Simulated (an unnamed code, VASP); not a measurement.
# Two plane-wave programs on CsMg3

```xyz
4
Lattice="3.8262 0.0000 0.0000 0.0000 4.9969 0.0000 0.0000 0.0000 8.5999" Properties=species:S:1:pos:R:3 pbc="T T T"
Cs    1.9131    0.0000    1.1833
Mg    1.9131    2.4984    6.4417
Mg    0.0000    2.4984    3.8629
Mg    0.0000    0.0000    5.7120
```

Change from the starting cell: volume scaled by 1.06.

Alike in both runs: task single point; functional PBE; k mesh 7 × 6 × 3; occupations fermi-dirac, width 0.05 eV; no spin polarisation.

```csv
,VASP,unnamed code
version,VASP 6.6.1,unnamed code
potentials or method,"VASP PAW PBE potentials, release 64 (Cs_sv, Mg)",unnamed-code PAW
plane-wave cutoff (eV),520,420
valence electrons in the cell,15,39
```

VASP gave:

```
gap on the k mesh at the Fermi level (eV)       : none
pressure (GPa)                                  : -0.7
largest component of the traceless stress (GPa) : 0.42
rms of the force components (eV/Å)              : 0.050
```

Q: What did the unnamed code give for the same quantities?

A: gap on the k mesh at the Fermi level (eV): none; pressure (GPa): -0.7; largest component of the traceless stress (GPa): 0.42; rms of the force components (eV/Å): 0.048.

Atom by atom the forces differ by 0.003 eV/Å (rms over components). A gap of «none» marks a metal or a gap that the smearing closes. The two sets of potentials don't hold the same shells in valence.

The runs have no spin-orbit coupling, so splittings on Cs are missing.

Run times:

- unnamed code: 11 s of wall time on 2 threads of an Intel Xeon at 2.5 GHz (Skylake/Cascade Lake), started by `dft run input.yaml --threads 2 --pin off --max-ram 5120MiB --backend cpu --events-out ev --progress --plain --runs-dir out`.

Each run was timed once on a host shared with other jobs, which can slow it. A time includes anything else that the run computed. The unnamed code was a development build.
